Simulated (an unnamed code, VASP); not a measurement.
# GaN in two plane-wave programs

Wanted: the spread between two codes on one cell, functional and k mesh. The cell is taken from a series of runs on this material, whose earlier steps may have relaxed, scaled, displaced or heated it; both programs get it as it stands.

Calculated with the unnamed code; plane waves, with VASP 6.6.1 beside it; LDA.

### 1. The starting structure

It takes space group F-43m (No. 216, cubic). The conventional cell has a = 4.455 Å, b = 4.455 Å, c = 4.455 Å, α = 90.00°, β = 90.00°, γ = 90.00°. Nearest to N lie 4 Ga at 1.93 Å. Nearest to Ga lie 4 N at 1.93 Å. Farther neighbours and most contacts between anions are not listed.

### 2. The unnamed code: single point, LDA, pair 1

The unnamed code runs on its PAW soft_1 files.

With cell and atoms fixed, the geometry can't cause a difference; cores, projectors, grids and the points listed under the comparison can.

input.yaml

```yaml
crystal:
  lattice:
    - [0.0, 2.2276025184, 2.2276025184]
    - [2.2276025184, 0.0, 2.2276025184]
    - [2.2276025184, 2.2276025184, 0.0]
  atoms:
    - { symbol: "N", position: [0.25, 0.25, 0.25] }
    - { symbol: Ga, position: [0.0, 0.0, 0.0] }
kpoints:
  mp_grid: { grid: [30, 30, 30] }
hamiltonian:
  xc: lda
  pseudopotentials: { kind: paw, paw: { folder: soft_1 }, xc_functional: pbe }
scf:
  occupations: { method: fermi_dirac, width: 0.03 }
output:
  forces: true
  stress: true
  eigenvalues: true
```

The run is started by

```console
dft run input.yaml --threads 8 --pin off --max-ram 16384MiB --backend cpu --events-out ev --progress --plain --runs-dir out
```

Numbers of over 12 decimals in the logs are rounded to 6 here.

Output:

```text
Engine: dft, aarch64-unknown-linux-gnu
Pseudopotentials: kind: paw
Pseudopotential: N, paw, valence charge 5, recommended cutoff 420 eV (normal), soft_1/N.paw
Pseudopotential: Ga, paw, valence charge 13, recommended cutoff 420 eV (normal), soft_1/Ga.paw
Functional definition: SPW92
  exchange = slater_x
  correlation = pw_c
Crystal: 2 atoms, lattice volume = 22.108 Å³
Basis set: ecut = 420 eV, 411 PW (Γ)
Bands: 13, of which v1, the nominal top of the filled ones, is band 9 counted from 1 (8 counted from 0)
Symmetry: 24 space group operations
Space group: F-43m (ITA 216), of the structure as read, at distance tolerance 2.8e-5 Å
k-points: 752 of 27000 (time reversal used)
Non-local potential: N, projectors of the file, l = 0: 2, l = 1: 2, l = 2: 1
Non-local potential: Ga, projectors of the file, l = 0: 2, l = 1: 2, l = 2: 3, l = 3: 1
PAW form: soft (Blöchl's): semilocal exchange-correlation on the pseudo side does not see the compensation charge
PAW frozen core: N, regenerated for the run's functional, and the local potential with it (the file was generated under x = pbe(κ = 0.804, μ = 0.219515), c = pbe(β = 0.066725))
PAW frozen core: Ga, regenerated for the run's functional, and the local potential with it (the file was generated under x = pbe(κ = 0.804, μ = 0.219515), c = pbe(β = 0.066725))
PAW one-centre angular grid: N, 110 points (default); XC on 64 Gauss nodes
PAW one-centre angular grid: Ga, 590 points (default); XC on 64 Gauss nodes
Initial density: superposition of atomic densities (chi_scale 0.1, normalization cell, long waves kept (reshape's long-wave potential 0.00 eV rms))
Initial wavefunctions: pseudopotential atomic-orbital guess
Functional: x = slater, c = lda
SCF iter   1: F=—  HF=-4082.731317 eV  |F-HF|=—  |Δ(HF+E_count)|=         —  Δρ=1.07e-1  dr2=2.22e0  ethr=3.10e-3  ⟨swp⟩=4.7  Hψ=49948  notcnv=0
preconditioner: auto → none  [insulator: Δε(μ)=2.844 eV  Ē_g=19.317 eV  σ=0.030 eV  W_gap=1.00  n_scr=8 (ndim 8)  ℏωp=33.5 eV  f_vac=0.000  D(μ)=0.00/eV (n_scr^D=0)  ε∞_Penn≈4.0]
SCF iter   2: F=—  HF=-4082.168576 eV  |F-HF|=—  |Δ(HF+E_count)|=   5.63e-1  Δρ=4.03e-2  dr2=2.97e-1  ethr=3.10e-3  ⟨swp⟩=2.8  Hψ=24343  notcnv=0
SCF iter   3: F=—  HF=-4082.094619 eV  |F-HF|=—  |Δ(HF+E_count)|=   7.40e-2  Δρ=1.15e-2  dr2=1.15e-2  ethr=1.65e-3  ⟨swp⟩=2.7  Hψ=17730  notcnv=0
SCF iter   4: F=—  HF=-4082.088083 eV  |F-HF|=—  |Δ(HF+E_count)|=   6.54e-3  Δρ=1.80e-3  dr2=3.34e-4  ethr=6.38e-5  ⟨swp⟩=2.0  Hψ=20427  notcnv=0
SCF iter   5: F=—  HF=-4082.087823 eV  |F-HF|=—  |Δ(HF+E_count)|=   2.61e-4  Δρ=3.12e-4  dr2=7.59e-6  ethr=1.85e-6  ⟨swp⟩=2.0  Hψ=19376  notcnv=0
SCF iter   6: F=—  HF=-4082.087825 eV  |F-HF|=—  |Δ(HF+E_count)|=   2.30e-6  Δρ=1.55e-5  dr2=2.99e-8  ethr=5.56e-10  ⟨swp⟩=3.8  Hψ=51957  notcnv=0
SCF iter   7: F=-4082.087825 eV  HF=-4082.087825 eV  |F-HF|=5.05e-11  |Δ(HF+E_count)|=   6.45e-9  Δρ=9.70e-7  dr2=9.20e-11  ethr=1.66e-10  ⟨swp⟩=4.3  Hψ=34836  notcnv=0
SCF 1 converged in 7 iterations: F = -4082.087825 eV  dr2 = 9.20e-11
  greatest PAW one-centre occupation: 0.996 electrons in one spin orbital (limit 2), on the Ga atom at site 1 (counted from 0), in its partial waves of l = 2
SCF converged after 7 iterations
Free energy (F): -4082.087825 eV
Harris-Foulkes:  -4082.087825 eV  (|F-HF|=5.05e-11)
Internal energy: -4082.087825 eV  (E = F + TS)
E sigma→0 (E₀):  -4082.087825 eV
Fermi energy:    10.842164 eV
--- Per-component energies (eV) ---
  E_band       = -4.800893
  E_kinetic    = 241.784870
  E_local      = -1390.186967  (includes V_loc(G=0)·N_el)
  E_nonlocal   = -51.792663
  E_hartree    = 883.350199
  E_xc         = -121.846242
  E_vxc        = -131.438798  (∫ρ·V_xc dr)
  E_paw        = -2039.315727  (= ΣΔE_a)
  E_vpaw       = -439.868293  (= ΣTr[D̂ρ^β])
  E_aug_tail   = 0.000639  (compensation charges beyond the density's cutoff)
  E_ewald      = -1605.890460
  E_core_change = 1.808525  (= ΣΔE_core)
  E_smearing   = -0.000000  (= −TS)
  E_closure    = 0.000000  (closes the sum)
  Σ components = -4082.087825   (vs F -4082.087825, Δ=0.00e0)
--- Forces (eV/Å), atoms counted from 1 ---
  atom   1  N     -0.00000000    -0.00000000    -0.00000000
  atom   2  Ga    -0.00000000     0.00000000     0.00000000
  max |Σ_I F_I| component: 3.42e-16 eV/Å
--- Stress (GPa, compression-positive) ---
        0.000549       0.000000      -0.000000
       -0.000000       0.000549       0.000000
       -0.000000       0.000000       0.000549
  P = ⅓ Tr σ = 0.0005 GPa (0.005 kbar)
--- Band table (eV; the first three rows and the last of 752) ---
  k-point 0: bands = [... 5 lower, -3.4683, 9.8054, 9.8054, 9.8054, 11.7667, 20.1474, 20.1474, 20.1474]
  k-point 1: bands = [... 5 lower, -3.4685, 9.6437, 9.7922, 9.7922, 11.8983, 20.0806, 20.1685, 20.1685]
  k-point 2: bands = [... 5 lower, -3.4691, 9.2453, 9.7535, 9.7535, 12.2074, 19.8984, 20.2287, 20.2287]
  k-point 751: bands = [... 5 lower, -1.2756, 3.8869, 5.9247, 5.9519, 15.9464, 18.3571, 20.2861, 20.8735]
```

The job ended after 3.6 s (8 threads of Arm Neoverse V1, shared host; peak memory 0.58 GiB).

The run ends at a pressure of 0.00 GPa.

### 3. VASP: single point, LDA, pair 1

The same cell, functional (in two slightly different forms), mesh and smearing now go to VASP, with its own data sets.

Lines of VASP's logs that name or quote its potential files are left out.

INCAR

```
SYSTEM = GaN
PREC = Accurate
ENCUT = 600
EDIFF = 1E-06
NELM = 120
ISMEAR = -1
SIGMA = 0.03
LREAL = .FALSE.
ALGO = Normal
GGA = PW92
NBANDS = 15
LORBIT = 11
LWAVE = .FALSE.
LCHARG = .FALSE.
ISIF = 2
LASPH = .TRUE.
GGA_COMPAT = .FALSE.
EFERMI = MIDGAP
KPAR = 2
```

POSCAR

```
GaN
1.0
    0.0000000000      2.2276025184      2.2276025184
    2.2276025184      0.0000000000      2.2276025184
    2.2276025184      2.2276025184      0.0000000000
N Ga
1 1
Direct
    0.2500000000      0.2500000000      0.2500000000
    0.0000000000      0.0000000000      0.0000000000
```

KPOINTS

```
Automatic mesh
0
Gamma
30 30 30
0 0 0
```

PAW data sets: N and Ga_d (LDA family, release 64).

The run is started by

```console
mpirun -np 2 vasp_std
```

Output:

```text
[banner, memory and clock lines left out]
running    2 mpi-ranks, on    1 nodes
 distrk:  each k-point on    1 cores,    2 groups
 distr:  one band on    1 cores,    1 groups

 POSCAR found type information on POSCAR N Ga
 POSCAR found :  2 types and       2 ions
|                                                                             |
|               ----> ADVICE to this user running VASP <----                  |
|                                                                             |
|     You enforced a specific xc type in the INCAR file but a different       |
|     [... a line on the potential file left out ...]
|     I HOPE YOU KNOW WHAT YOU ARE DOING!                                     |
|                                                                             |

 LDA part: xc-table for (Slater(with rela. corr.)+PW92), standard interpolation
 POSCAR, INCAR and KPOINTS ok, starting setup
 FFT: planning ... GRIDC
 FFT: planning ... GRID_SOFT
 FFT: planning ... GRID
 WAVECAR not read
 entering main loop
       N       E                     dE             d eps       ncg     rms          rms(c)
DAV:   1     0.885312090625E+02    0.88531E+02   -0.10256E+04 24963   0.236E+03
DAV:   2    -0.959055114834E+01   -0.98122E+02   -0.91116E+02 25781   0.363E+02
DAV:   3    -0.159669442288E+02   -0.63764E+01   -0.63473E+01 25122   0.775E+01
DAV:   4    -0.160411926472E+02   -0.74248E-01   -0.74229E-01 28591   0.884E+00
DAV:   5    -0.160421299568E+02   -0.93731E-03   -0.93730E-03 26349   0.945E-01    0.763E+00
DAV:   6    -0.140074733769E+02    0.20347E+01   -0.52394E+00 33896   0.443E+01    0.266E+00
DAV:   7    -0.139802860988E+02    0.27187E-01   -0.26963E-01 26389   0.648E+00    0.168E+00
DAV:   8    -0.139555230880E+02    0.24763E-01   -0.70299E-02 27005   0.302E+00    0.697E-01
DAV:   9    -0.139521796544E+02    0.33434E-02   -0.12778E-02 31107   0.254E+00    0.198E-01
DAV:  10    -0.139522405683E+02   -0.60914E-04   -0.15983E-03 28216   0.586E-01    0.780E-02
DAV:  11    -0.139521724758E+02    0.68092E-04   -0.22676E-04 34478   0.281E-01    0.105E-02
DAV:  12    -0.139521744784E+02   -0.20025E-05   -0.18234E-05 25675   0.494E-02    0.132E-03
DAV:  13    -0.139521744438E+02    0.34554E-07   -0.48847E-07 16845   0.154E-02
   1 F= -.13952174E+02 E0= -.13952174E+02  d E =-.184249E-16
```

Hardware: 2 MPI ranks of AMD EPYC 7R43 (Zen 3), shared host.

Parts of OUTCAR (step 3):

```text
ion  position               nearest neighbor table
   1  0.250  0.250  0.250-   2 1.93   2 1.93   2 1.93   2 1.93
   2  0.000  0.000  0.000-   1 1.93   1 1.93   1 1.93   1 1.93

  LATTYP: Found a face centered cubic cell.
 ALAT       =     4.4552050368

 Subroutine GETGRP returns: Found 24 space group operations
 (whereof 24 operations were pure point group operations)

The static configuration has the point symmetry T_d .

 Found    752 irreducible k-points:

   k-points           NKPTS =    752   k-points in BZ     NKDIM =    752   number of bands    NBANDS=     15

   dimension x,y,z NGX =    28 NGY =   28 NGZ =   28
   dimension x,y,z NGXF=    56 NGYF=   56 NGZF=   56

   ENCUT  =  600.0 eV  44.10 Ry    6.64 a.u.   6.29  6.29  6.29*2*pi/ulx,y,z

   NELECT =      18.0000    total number of electrons

 k-points in reciprocal lattice and weights: Automatic mesh
   0.00000000  0.00000000  0.00000000       0.000
   0.03333333  0.00000000  0.00000000       0.000
   0.06666667  0.00000000  0.00000000       0.000
   0.10000000  0.00000000  0.00000000       0.000
   0.13333333  0.00000000  0.00000000       0.000
   0.16666667  0.00000000  0.00000000       0.000
   0.20000000  0.00000000  0.00000000       0.000
   0.23333333  0.00000000  0.00000000       0.000
   0.26666667  0.00000000  0.00000000       0.000
[...]
-0.26666667  0.46666667  0.23333333       0.001
  -0.26666667  0.50000000  0.23333333       0.000

 average (electrostatic) potential at core
       1 -61.6386       2 -64.3779

 E-fermi :   6.4072

 k-point     1 :       0.0000    0.0000    0.0000
  band No.  band energies     occupation
    ...
      5      -7.8210      2.00000
      6      -7.8210      2.00000
      7       5.4195      2.00000
      8       5.4195      2.00000
      9       5.4195      2.00000
     10       7.3950      0.00000
     11      15.7502      0.00000
     12      15.7502      0.00000
     13      15.7502      0.00000
     14      23.1982      0.00000
    ...

 k-point     2 :       0.0333    0.0000    0.0000
  band No.  band energies     occupation
    ...
      5      -7.8213      2.00000
      6      -7.8213      2.00000
      7       5.2589      2.00000
      8       5.4063      2.00000
      9       5.4063      2.00000
     10       7.5258      0.00000
     11      15.6842      0.00000
     12      15.7714      0.00000
     13      15.7714      0.00000
     14      23.2605      0.00000
    ...

 k-point     3 :       0.0667    0.0000    0.0000
  band No.  band energies     occupation
    ...
      5      -7.8219      2.00000
      6      -7.8219      2.00000
      7       4.8618      2.00000
      8       5.3677      2.00000
      9       5.3677      2.00000
     10       7.8338      0.00000
     11      15.5041      0.00000
     12      15.8318      0.00000
     13      15.8318      0.00000
     14      23.2863      0.00000
    ...

  Total        0.1137998      0.1137998      0.1137998     -0.0000000      0.0000000      0.0000000
  in kB        8.2472467      8.2472467      8.2472467     -0.0000000      0.0000000      0.0000000
  external PRESSURE =       8.2472467 kB  Pullay stress =       0.0000000 kB

  energy-cutoff  :      600.00
  volume of cell :       22.11
      direct lattice vectors                 reciprocal lattice vectors
     0.000000000  2.227602518  2.227602518    -0.224456561  0.224456561  0.224456561
     2.227602518  0.000000000  2.227602518     0.224456561 -0.224456561  0.224456561
     2.227602518  2.227602518  0.000000000     0.224456561  0.224456561 -0.224456561

 POSITION                                       TOTAL-FORCE (eV/Angst)
 -----------------------------------------------------------------------------------
      1.11380      1.11380      1.11380        -0.000000      0.000000      0.000000
      0.00000      0.00000      0.00000         0.000000     -0.000000     -0.000000
 -----------------------------------------------------------------------------------
    total drift:                               -0.000000     -0.000000      0.000000

  FREE ENERGIE OF THE ION-ELECTRON SYSTEM (eV)
  ---------------------------------------------------
  free  energy   TOTEN  =       -13.9521744438 eV

  energy  without entropy=      -13.9521744438  energy(sigma->0) =      -13.95217444

 total charge
# of ion       s       p       d       tot
------------------------------------------
    1        1.207   2.511   0.000   3.718
    2        0.805   0.952  10.198  11.955
--------------------------------------------------
tot          2.012   3.463  10.198  15.673

[... 3 further parts left out ...]
```

The run ends at a pressure of 0.82 GPa.

### 4. Comparison

Known differences besides the potentials themselves: the cutoff is 420 eV in the unnamed code and 600 eV in VASP; VASP's log shows a relativistic correction to its local exchange, the unnamed code's none. Total energies have different zeros and are not compared.

The two programs side by side:

```tsv
quantity	unnamed code	VASP	difference
pressure (GPa)	0.00	0.82	-0.82
gap on the k mesh (eV)	1.961	1.976	-0.014
```

A gap on the mesh is an upper bound, since the band edges may lie between its points.

### 5. The unnamed code: single point, LDA, pair 2

With cell and atoms fixed, the geometry can't cause a difference; cores, projectors, grids and the points listed under the comparison can.

The cell is taken from a series of runs on this material, whose earlier steps may have relaxed, scaled, displaced or heated it; both programs get it as it stands.

input.yaml: that of step 2 with these lines changed.

```diff
@@ -8,2 +8,3 @@
     - { symbol: Ga, position: [0.0, 0.0, 0.0] }
+total_charge: 0.002211
 kpoints:
```

The run is started by

```console
dft run input.yaml --threads 8 --pin off --max-ram 16384MiB --backend cpu --events-out ev --progress --plain --runs-dir out
```

Output:

```text
[...]
Crystal: 2 atoms, lattice volume = 22.108 Å³
Basis set: ecut = 420 eV, 411 PW (Γ)
Bands: 13, of which v1, the nominal top of the filled ones, is band 9 counted from 1 (8 counted from 0)
[... 1 set-up line as in the run before ...]
[...]
k-points: 752 of 27000 (time reversal used)
[...]
--- Band table (eV; the first three rows and the last of 752) ---
  k-point 0: bands = [... 5 lower, -3.4683, 9.8029, 9.8029, 9.8029, 11.7664, 20.1483, 20.1483, 20.1483]
  k-point 1: bands = [... 5 lower, -3.4685, 9.6414, 9.7898, 9.7898, 11.8979, 20.0815, 20.1694, 20.1694]
  k-point 2: bands = [... 5 lower, -3.4691, 9.2432, 9.7510, 9.7510, 12.2067, 19.8992, 20.2296, 20.2296]
  k-point 751: bands = [... 5 lower, -1.2769, 3.8861, 5.9238, 5.9512, 15.9465, 18.3556, 20.2868, 20.8737]
[key lines of the parts left out:]
SCF converged after 7 iterations
Free energy (F): -4082.109590 eV
Fermi energy:    9.809260 eV
P = ⅓ Tr σ = 0.0472 GPa (0.472 kbar)
```

Elapsed: 3.6 s, on 8 threads of Arm Neoverse V1, shared host; peak memory 0.57 GiB.

The run ends at a pressure of 0.05 GPa.

### 6. VASP: single point, LDA, pair 2

The same cell, functional (in two slightly different forms), mesh and smearing now go to VASP, with its own data sets.

INCAR: that of step 3 with these lines changed.

```diff
@@ -10,3 +10,4 @@
 GGA = PW92
-NBANDS = 15
+NELECT = 17.997789
+NBANDS = 14
 LORBIT = 11
```

POSCAR is that of step 3.

KPOINTS is that of step 3.

The run is started by

```console
mpirun -np 2 vasp_std
```

Output:

```text
[banner, memory and clock lines left out]
running    2 mpi-ranks, on    1 nodes
[...]
[... a notice as in an earlier step ...]

 LDA part: xc-table for (Slater(with rela. corr.)+PW92), standard interpolation
 POSCAR, INCAR and KPOINTS ok, starting setup
[...]
entering main loop
       N       E                     dE             d eps       ncg     rms          rms(c)
DAV:   1     0.906334076954E+02    0.90633E+02   -0.96245E+03 22984   0.235E+03
DAV:   2    -0.910644119050E+01   -0.99740E+02   -0.93163E+02 24218   0.372E+02
DAV:   3    -0.159606047202E+02   -0.68542E+01   -0.68159E+01 23408   0.840E+01
DAV:   4    -0.160473331842E+02   -0.86728E-01   -0.86694E-01 23796   0.100E+01
DAV:   5    -0.160485482875E+02   -0.12151E-02   -0.12151E-02 23686   0.114E+00BRMIX: very serious problems
 the old and the new charge density differ
 old charge density:    18.00000 new   17.99779
BRMIX: very serious problems
 the old and the new charge density differ
 old charge density:    18.00000 new   17.99779
    0.762E+00
DAV:   6    -0.140188242685E+02    0.20297E+01   -0.54319E+00 31560   0.474E+01    0.265E+00
DAV:   7    -0.139922443623E+02    0.26580E-01   -0.27534E-01 22556   0.690E+00    0.168E+00
DAV:   8    -0.139676546649E+02    0.24590E-01   -0.72123E-02 22940   0.332E+00    0.692E-01
DAV:   9    -0.139642500761E+02    0.34046E-02   -0.13962E-02 28772   0.281E+00    0.192E-01
DAV:  10    -0.139642917101E+02   -0.41634E-04   -0.15994E-03 25520   0.626E-01    0.607E-02
DAV:  11    -0.139642412224E+02    0.50488E-04   -0.19680E-04 31180   0.284E-01    0.705E-03
DAV:  12    -0.139642427767E+02   -0.15542E-05   -0.16101E-05 21668   0.539E-02    0.138E-03
DAV:  13    -0.139642428013E+02   -0.24607E-07   -0.47045E-07 11218   0.125E-02
   1 F= -.13964243E+02 E0= -.13964144E+02  d E =-.196708E-03
```

OUTCAR, selected parts (step 6):

```text
  Total        0.0883374      0.0883374      0.0883374     -0.0000000     -0.0000000     -0.0000000
  in kB        6.4019506      6.4019506      6.4019506     -0.0000000     -0.0000000     -0.0000000
  external PRESSURE =       6.4019506 kB  Pullay stress =       0.0000000 kB

 POSITION                                       TOTAL-FORCE (eV/Angst)
 -----------------------------------------------------------------------------------
      1.11380      1.11380      1.11380        -0.000000     -0.000000     -0.000000
      0.00000      0.00000      0.00000         0.000000      0.000000      0.000000
 -----------------------------------------------------------------------------------
    total drift:                               -0.000000     -0.000000      0.000000

  FREE ENERGIE OF THE ION-ELECTRON SYSTEM (eV)
  ---------------------------------------------------
  free  energy   TOTEN  =       -13.9642428013 eV

  energy  without entropy=      -13.9640460935  energy(sigma->0) =      -13.96414445

[... 1 part as in an earlier step ...]

[... 2 further parts left out ...]
[key lines of the parts left out:]
E-fermi :   5.4234
```

The run ends at a pressure of 0.64 GPa.

### 7. Comparison

Compared:

```tsv
quantity	unnamed code	VASP	difference
gap on the k mesh (eV)	1.963	0.000	+1.963
```

A gap on the mesh is an upper bound, since the band edges may lie between its points. The cell carries a charge of +0.002211 e against a uniform background, so its pressure also hangs on how the neutralising background is counted, and in a defect's cell a gap may be the spacing between its levels.

### 8. Summary of results

```json
{
 "difference in gap on the k mesh (single point, LDA, pair 1)": "-0.014 eV",
 "difference in pressure (single point, LDA, pair 1)": "-0.82 GPa",
 "difference in gap on the k mesh (single point, LDA, pair 2)": "2.0 eV"
}
```

In words: The difference in gap on the k mesh is 2.0 eV (single point, LDA, pair 2), beyond the 0.08 eV picked in this series as the mark of a large difference. What causes the difference of the single point, LDA, pair 2 pair stays open here. Pairs 1 and 2 hold one cell, so they aren't independent. 5 further pairs of this series are not shown here. Such differences can come from data sets, numerical settings and the points named under the comparisons, not from the functional's error against experiment.

[Lines on the potential files, build, host, timing and source positions are cut from VASP's logs without a mark.]

[Logs are printed without paths, hosts, clocks, repeated set-up lines and the standing remarks that a program may print on its own settings, such as how far it seeks lower states.]

[Hosts, paths, dates, database ids (printed as entryN), source tags and the programs' standing remarks are cut or masked in the printed files.]

[VASP runs that did not converge can be left out without a line of their own.]
